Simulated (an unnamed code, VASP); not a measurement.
# MnAs in two plane-wave programs, part 2 of 2

One calculation is typed for both programs; each brings its own data sets and cutoff. How far apart do they land?  The cell comes out of the VASP series on this material, whose earlier steps may have relaxed, scaled or displaced it; both programs get it as it stands.

VASP 6.6.1 and the unnamed code.

So far: Set-up; VASP: relaxation of cell and atoms, PBE with D3(BJ), DFT+U.

## Step 3: unnamed code: relaxation of cell and atoms, PBE with D3(BJ), DFT+U

Level of this step: the unnamed code beside VASP: Kohn-Sham DFT, plane waves, PBE with D3(BJ), DFT+U (unnamed code).

The unnamed code runs on its default PAW (the set named soft_2) files.

The same cell, functional, mesh and smearing now go to the unnamed code, which takes its cutoff from its data sets.

input.yaml

```yaml
crystal:
  lattice:
    - [3.7619062128, 0.0, 0.0]
    - [-1.8809531064, 3.2579063469, 0.0]
    - [0.0, 0.0, 5.971021644]
  atoms:
    - { symbol: Mn, position: [0.0, 0.0, 0.0], spin: 4.0 }
    - { symbol: Mn, position: [0.0, 0.0, 0.5], spin: 4.0 }
    - { symbol: As, position: [0.3333333333, 0.6666666667, 0.25] }
    - { symbol: As, position: [0.6666666667, 0.3333333333, 0.75] }
hamiltonian:
  xc: pbe
  pseudopotentials: { kind: paw }
  dispersion: d3bj
  hubbard: { sites: [{ species: Mn, l: d, u_eff: 3.0 }] }
magnetization:
  spin_polarized: true
kpoints:
  mp_grid: { grid: [6, 6, 4] }
scf:
  occupations: { method: gaussian, width: 0.05 }
relax:
  f_tol: 0.01
  max_steps: 60
  cell: { stress_tol: 0.05 }
output:
  forces: true
  stress: true
```

The run is started by

```bash
dft run input.yaml --threads 4 --pin off --max-ram 9216MiB --backend cpu --events-out ev --progress --plain --runs-dir out
```

Numbers of over 12 decimals in the logs are rounded to 6 here.

Log:

```text
Mn: projections on atomic orbitals take those of the free atom [Ne] 3s2 3p6 3d5 4s2, of charge +0.00 (hamiltonian.pseudopotentials.projection_atoms); the dataset's partial waves leave at most 9.0e-7 of an orbital's norm unspanned inside its sphere
As: projections on atomic orbitals take those of the free atom [Ar] 3d10 4s2 4p3, of charge +0.00 (hamiltonian.pseudopotentials.projection_atoms); the dataset's partial waves leave at most 1.7e-6 of an orbital's norm unspanned inside its sphere
Engine: dft, aarch64-unknown-linux-gnu
Pseudopotentials: kind: paw
Pseudopotential: Mn, paw, valence charge 15, recommended cutoff 420 eV (normal), Mn.paw
Pseudopotential: As, paw, valence charge 15, recommended cutoff 420 eV (normal), As.paw
Functional definition: PBE
  parameter kappa = 0.804
  parameter beta = 0.066725
  exchange = pbe_x(kappa = kappa, mu = beta*pi^2/3)
  correlation = pbe_c(beta = beta)
Crystal: 4 atoms, lattice volume = 73.180 Å³
Basis set: ecut = 420 eV, 1411 PW (Γ), exchange–correlation on 54×54×80 points (8 copies of the dense FFT grid, shifted against one another)
Bands: 41, of which v1, the nominal top of the filled ones, is band 30 counted from 1 (29 counted from 0)
Symmetry: 24 space group operations
Space group: P63/mmc (ITA 194), of the structure as read, at distance tolerance 4.2e-5 Å
Magnetic group: BNS 194.263 (UNI 1493), of the structure as read, at distance tolerance 4.2e-5 Å
k-points: 21 of 144
Non-local potential: Mn, projectors of the file, l = 0: 3, l = 1: 2, l = 2: 3, l = 3: 1
Non-local potential: As, projectors of the file, l = 0: 2, l = 1: 2, l = 2: 3, l = 3: 1
PAW form: soft (Blöchl's): semilocal exchange-correlation on the pseudo side does not see the compensation charge
PAW one-centre angular grid: Mn, 590 points (default); XC on 64 Gauss nodes
PAW one-centre angular grid: As, 590 points (default); XC on 64 Gauss nodes
Initial density: superposition of atomic densities (chi_scale 0.1, normalization cell)
Starting moments: Σ|m| = 8 μB on 2 of 4 sites
Initial wavefunctions: pseudopotential atomic-orbital guess
Functional: x = pbe(κ = 0.804, μ = 0.219515), c = pbe(β = 0.066725)
iter 1 solved again at ethr=5.55e-4 eV; its pass at ethr=3.10e-3 eV (dr2=3.33e-1 eV) is discarded
SCF iter   1: F=—  HF=-17509.021873 eV  |F-HF|=—  |Δ(HF+E_count)|=         —  Δρ=3.53e-2 (↑3.53e-2 ↓2.54e-2)  dr2=3.35e-1  dr2_m=5.27e-1  M=7.933 μB ∫|m|=8.873 μB  β_m=1.00  ethr=5.55e-4  ⟨swp⟩=1.4  Hψ=7862  notcnv=0
preconditioner: auto → Kerker (q_TF=auto, 2.639 Å⁻¹)  [metal: Δε(μ)=0.024 eV  Ē_g=8.871 eV  σ=0.050 eV  W_gap=0.26  n_scr=22 (ndim 8)  ℏωp=21.3 eV  f_vac=0.000  D(μ)=1.28/eV (n_scr^D=2)]
spin=Collinear: Kerker preconditioning applied to the charge; magnetization (m = ρ↑ − ρ↓) channel mixes plain (no charge-response kernel on spin).
SCF iter   2: F=—  HF=-17509.223235 eV  |F-HF|=—  |Δ(HF+E_count)|=   2.01e-1  Δρ=9.88e-3 (↑9.88e-3 ↓9.53e-3)  dr2=1.88e-1  dr2_m=1.09e-2  M=7.949 μB ∫|m|=9.090 μB  β_m=1.00  ethr=5.55e-4  ⟨swp⟩=2.7  Hψ=2919  notcnv=0
SCF iter   3: F=—  HF=-17509.313881 eV  |F-HF|=—  |Δ(HF+E_count)|=   9.06e-2  Δρ=4.76e-3 (↑3.82e-3 ↓4.76e-3)  dr2=5.64e-2  dr2_m=8.17e-4  M=7.991 μB ∫|m|=9.166 μB  β_m=1.00  ethr=3.13e-4  ⟨swp⟩=2.2  Hψ=2288  notcnv=0  defer=11
SCF iter   4: F=—  HF=-17509.363319 eV  |F-HF|=—  |Δ(HF+E_count)|=   4.94e-2  Δρ=1.29e-3 (↑1.29e-3 ↓1.22e-3)  dr2=4.30e-3  dr2_m=2.56e-4  M=8.000 μB ∫|m|=9.187 μB  β_m=1.00  ethr=9.41e-5  ⟨swp⟩=2.0  Hψ=2557  notcnv=0  defer=25
SCF iter   5: F=—  HF=-17509.392407 eV  |F-HF|=—  |Δ(HF+E_count)|=   2.91e-2  Δρ=1.12e-3 (↑1.12e-3 ↓9.46e-4)  dr2=3.09e-3  dr2_m=7.12e-5  M=8.002 μB ∫|m|=9.192 μB  β_m=1.00  ethr=7.17e-6  ⟨swp⟩=2.0  Hψ=2549  notcnv=0  defer=25
SCF iter   6: F=—  HF=-17509.409963 eV  |F-HF|=—  |Δ(HF+E_count)|=   1.76e-2  Δρ=1.42e-3 (↑1.42e-3 ↓1.23e-3)  dr2=3.86e-3  dr2_m=3.06e-5  M=8.011 μB ∫|m|=9.204 μB  β_m=1.00  ethr=5.15e-6  ⟨swp⟩=2.0  Hψ=3333  notcnv=0  defer=25
SCF iter   7: F=—  HF=-17509.417314 eV  |F-HF|=—  |Δ(HF+E_count)|=   7.35e-3  Δρ=5.05e-4 (↑5.05e-4 ↓4.34e-4)  dr2=5.84e-5  dr2_m=1.17e-4  M=8.016 μB ∫|m|=9.205 μB  β_m=0.30  ethr=5.15e-6  ⟨swp⟩=2.5  Hψ=3206  notcnv=0  defer=25
Mixer restart at iter 7: flushing history
spin-set hold released at iteration 7 (site moments contracting): the magnetisation degrees of freedom join the quasi-Newton model from the next iteration; the mixer history was flushed
SCF iter   8: F=—  HF=-17509.421736 eV  |F-HF|=—  |Δ(HF+E_count)|=   4.42e-3  Δρ=5.51e-4 (↑5.51e-4 ↓3.94e-4)  dr2=7.85e-5  dr2_m=1.23e-4  M=8.021 μB ∫|m|=9.207 μB  β_m=0.65  ethr=9.74e-8  ⟨swp⟩=2.0  Hψ=2931  notcnv=0  defer=25
SCF iter   9: F=—  HF=-17509.426746 eV  |F-HF|=—  |Δ(HF+E_count)|=   5.01e-3  Δρ=2.72e-4 (↑1.22e-4 ↓2.72e-4)  dr2=8.02e-5  dr2_m=9.11e-6  M=8.035 μB ∫|m|=9.213 μB  β_m=0.63  ethr=9.74e-8  ⟨swp⟩=2.1  Hψ=3224  notcnv=0  defer=25
SCF iter  10: F=—  HF=-17509.426742 eV  |F-HF|=—  |Δ(HF+E_count)|=   4.12e-6  Δρ=1.36e-4 (↑1.36e-4 ↓1.17e-4)  dr2=2.64e-5  dr2_m=5.06e-6  M=8.036 μB ∫|m|=9.212 μB  β_m=0.76  ethr=9.74e-8  ⟨swp⟩=2.0  Hψ=2854  notcnv=0  defer=25
[...]
SCF iter   6: F=—  HF=-17509.391973 eV  |F-HF|=—  |Δ(HF+E_count)|=   3.76e-2  Δρ=6.66e-4 (↑6.66e-4 ↓6.50e-4)  dr2=8.13e-4  dr2_m=2.67e-5  M=8.038 μB ∫|m|=9.277 μB  β_m=1.00  ethr=3.38e-6  ⟨swp⟩=2.0  Hψ=3192  notcnv=0  defer=53
SCF iter   7: F=—  HF=-17509.411139 eV  |F-HF|=—  |Δ(HF+E_count)|=   1.92e-2  Δρ=2.54e-4 (↑1.76e-4 ↓2.54e-4)  dr2=7.50e-5  dr2_m=1.20e-5  M=8.040 μB ∫|m|=9.278 μB  β_m=1.00  ethr=1.35e-6  ⟨swp⟩=2.1  Hψ=2831  notcnv=0  defer=53
SCF iter   8: F=—  HF=-17509.420655 eV  |F-HF|=—  |Δ(HF+E_count)|=   9.52e-3  Δρ=2.25e-4 (↑2.25e-4 ↓2.02e-4)  dr2=1.14e-4  dr2_m=2.54e-6  M=8.041 μB ∫|m|=9.276 μB  β_m=0.30  ethr=1.25e-7  ⟨swp⟩=2.0  Hψ=2931  notcnv=0  defer=53
Mixer restart at iter 8: flushing history
spin-set hold released at iteration 8 (site moments contracting): the magnetisation degrees of freedom join the quasi-Newton model from the next iteration; the mixer history was flushed
SCF iter   9: F=—  HF=-17509.425669 eV  |F-HF|=—  |Δ(HF+E_count)|=   5.01e-3  Δρ=1.58e-4 (↑1.24e-4 ↓1.58e-4)  dr2=4.76e-5  dr2_m=2.46e-6  M=8.041 μB ∫|m|=9.276 μB  β_m=0.65  ethr=1.25e-7  ⟨swp⟩=2.2  Hψ=2937  notcnv=0  defer=53
SCF iter  10: F=—  HF=-17509.430712 eV  |F-HF|=—  |Δ(HF+E_count)|=   5.04e-3  Δρ=1.53e-4 (↑1.16e-4 ↓1.53e-4)  dr2=4.91e-5  dr2_m=1.59e-6  M=8.042 μB ∫|m|=9.273 μB  β_m=0.60  ethr=7.93e-8  ⟨swp⟩=2.0  Hψ=2964  notcnv=0  defer=53
SCF iter  11: F=—  HF=-17509.430706 eV  |F-HF|=—  |Δ(HF+E_count)|=   5.53e-6  Δρ=6.28e-5 (↑6.28e-5 ↓5.96e-5)  dr2=3.22e-6  dr2_m=1.37e-6  M=8.042 μB ∫|m|=9.273 μB  β_m=0.76  ethr=7.93e-8  ⟨swp⟩=2.7  Hψ=2877  notcnv=0  defer=53
SCF iter  12: F=—  HF=-17509.430709 eV  |F-HF|=—  |Δ(HF+E_count)|=   2.84e-6  Δρ=3.15e-5 (↑1.11e-5 ↓3.15e-5)  dr2=1.14e-6  dr2_m=1.70e-7  M=8.042 μB ∫|m|=9.273 μB  β_m=0.88  ethr=5.36e-9  ⟨swp⟩=2.0  Hψ=2832  notcnv=0  defer=53
SCF iter  13: F=—  HF=-17509.430710 eV  |F-HF|=—  |Δ(HF+E_count)|=   5.83e-7  Δρ=1.48e-5 (↑1.48e-5 ↓5.40e-6)  dr2=1.56e-7  dr2_m=2.71e-8  M=8.042 μB ∫|m|=9.273 μB  β_m=0.75  ethr=1.91e-9  ⟨swp⟩=2.0  Hψ=2649  notcnv=0  defer=53
SCF iter  14: F=-17509.430710 eV  HF=-17509.430710 eV  |F-HF|=1.55e-9  |Δ(HF+E_count)|=   1.01e-7  Δρ=3.46e-6 (↑3.46e-6 ↓2.11e-6)  dr2=2.06e-8  dr2_m=1.07e-9  M=8.042 μB ∫|m|=9.273 μB  ethr=1.67e-10  ⟨swp⟩=3.0  Hψ=4010  notcnv=0
WARN: dispersion: an atom stands within reach of a switch of its C6 between two reference coordination numbers of its element: through that C6 alone, e_disp changes by 0.025 eV or more while the distances to its neighbours run over a stretch of 0.05 Å that contains this geometry (sites counted from 0 in the run's list of atoms or, in a supercell that it derives, in that cell's: here a list of 4) — site 0 (Mn): coordination number 6.014 (about 5.65 to 6.38 with every neighbour 0.05 Å farther or nearer), switch near 5.763 between the references 9.885 (weight 1.00) and 1.641 (weight 0.00), e_disp changing by some 0.27 eV; [rest of the remark cut]
SCF 1 converged in 14 iterations: F = -17509.430710 eV  dr2 = 2.06e-8
a single-point calculation of the run's input, under the relaxation's own `scf.mixing.negative_modes` where the relaxation goes by `scf.lower_state_search: light` itself or types `scf.max_iter`, was made at the relaxed geometry, from the atoms, in 14 SCF iterations in all. It converged +0.0 meV from the relaxation's final energy, with moments (4.10, 4.10, -0.23, -0.23 Bohr magnetons, atom by atom), which does not count as lower, and the relaxation's result stands. No further magnetic order was relaxed to its end, and one can end lower (see `relax.adjacent_minimum`).
SCF converged after 7 iterations
Magnetization: 8.0416 μB (34.0208 up, 25.9792 down)
Absolute magnetization: 9.2699 μB (∫|ρ↑−ρ↓|, with the PAW one-centre terms)
Spin contamination: 0.6069 ħ² per cell (⟨S²⟩ above its minimum at these occupations)
Per-site moments (μB) at R_I (Å): [(4.102934, 1.092438), (4.102934, 1.092438), (-0.227145, 1.092438), (-0.227145, 1.092438)]
Free energy (F): -17509.430710 eV
Harris-Foulkes:  -17509.430710 eV  (|F-HF|=3.64e-12)
Internal energy: -17509.429497 eV  (E = F + TS)
E sigma→0 (E₀):  -17509.430103 eV
Entropy (-TS):   -0.001213 eV (-0.303 meV/atom)
Fermi energy:    12.047039 eV
--- Per-component energies (eV) ---
  E_band       = -1008.303591
  E_kinetic    = 805.070129
  E_local      = -7454.254222  (includes V_loc(G=0)·N_el)
  E_nonlocal   = -841.714328
  E_hartree    = 3543.133574
  E_xc         = -382.026085
  E_vxc        = -444.396689  (∫ρ·V_xc dr)
  E_hubbard    = 1.831930  (on-site DFT+U / exact-exchange correction)
  E_vhub       = -12.564922  (the Hubbard potential's part of the band-sum identity)
  E_paw        = -6279.908726  (= ΣΔE_a)
  E_vpaw       = -146.710562  (= ΣTr[D̂ρ^β])
  E_aug_tail   = -0.000004  (compensation charges beyond the density's cutoff)
  E_ewald      = -6900.208945
  E_disp       = -1.352821  (pairwise vdW)
  E_smearing   = -0.001213  (= −TS)
  E_closure    = 0.000000  (closes the sum)
  Σ components = -17509.430710   (vs F -17509.430710, Δ=0.00e0)
--- Forces (eV/Å), atoms counted from 1 ---
  atom   1  Mn    -0.00000000    -0.00000000    -0.00000000
  atom   2  Mn     0.00000000    -0.00000000     0.00000000
  atom   3  As    -0.00000000     0.00000000     0.00000000
  atom   4  As     0.00000000    -0.00000000     0.00000000
  max |Σ_I F_I| component: 5.78e-19 eV/Å
--- Stress (GPa, compression-positive) ---
       -0.001382      -0.000000       0.000000
        0.000000      -0.001382       0.000000
        0.000000       0.000000       0.001195
  P = ⅓ Tr σ = -0.0005 GPa (-0.005 kbar)
--- Relaxed structure (3 steps of the walk, 3 accepted, 1 SCFs on fresh bases) ---
  F+E_penalty+E_count = -17509.43070963 eV   max|allowed force component| = 3.614e-18 eV/Å   (the final SCF, on the basis selected at the relaxed cell)
  cell:  # Å, volume = 74.2578 Å³
    - [3.780566, 0.0, 0.0]
    - [-1.890283, 3.274066, 0.0]
    - [0.0, 0.0, 5.999262]
  atoms:
    - { symbol: Mn, position: [0, 0, 0] }
    - { symbol: Mn, position: [0, 0, 0.500000] }
    - { symbol: As, position: [0.333333, 0.666667, 0.250000] }
    - { symbol: As, position: [0.666667, 0.333333, 0.750000] }
```

Elapsed: 9.4 s, on 4 threads of Arm Neoverse V2, shared host; peak memory 0.52 GiB.

## Step 4: Differences

Known differences besides the PAW data sets themselves: U acts on the PAW sphere in VASP and on atomic orbitals in the unnamed code, so only states and trends compare; both relaxations stop at a tolerance, which leaves soft axes loose, and VASP keeps its plane-wave basis; the data sets hold 60 valence electrons in the unnamed code (default PAW (the set named soft_2) files) and 36 in VASP; the cutoff is 420 eV in the unnamed code and 400 eV in VASP; the unnamed code adds a Pulay correction to the stress that steers its cell, VASP none; site moments are counted in spheres of each program's own size. Total energies have different zeros and are not compared.

Compared:

```csv
quantity,unnamed code,VASP,difference
volume (Å³),74.26,73.18,+1.47 %
"edge a after relaxation, in the typed setting (Å)",3.781,3.762,+0.50 %
"edge c after relaxation, in the typed setting (Å)",5.999,5.971,+0.47 %
total moment (μB),8.04,7.99,+0.05
moment on Mn1 (μB),4.10,4.13,-0.03
moment on Mn2 (μB),4.10,4.13,-0.03
moment on As3 (μB),-0.23,-0.20,-0.03
moment on As4 (μB),-0.23,-0.20,-0.03
```

The walks stopped with 0.00 GPa left in the unnamed code and 0.01 GPa in VASP; each walk ends within a tolerance, so the volume difference is uncertain by about these residues over the bulk modulus, most in soft cells.

## Step 5: Summary of results

| Item | Value |
| --- | --- |
| difference in total moment (relaxation of cell and atoms, PBE with D3(BJ), DFT+U) | 0.049 μB |
| difference in volume (relaxation of cell and atoms, PBE with D3(BJ), DFT+U) | +1.5 % |

The difference in total moment is 0.049 μB (relaxation of cell and atoms, PBE with D3(BJ), DFT+U). Among the rows given in per cent, the largest difference of the relaxation of cell and atoms, PBE with D3(BJ), DFT+U pair is in volume, +1.5 %. How closely two codes agree says nothing of how well the functional describes the real material.

[Lines on the potential files, build, host, timing and source positions are cut from VASP's logs without a mark.]

[Logs are printed without paths, hosts, clocks, repeated set-up lines and the standing remarks that a program may print on its own settings, such as how far it seeks lower states.]

[Hosts, paths, dates, database ids (printed as entryN), source tags and the programs' standing remarks are cut or masked in the printed files.]
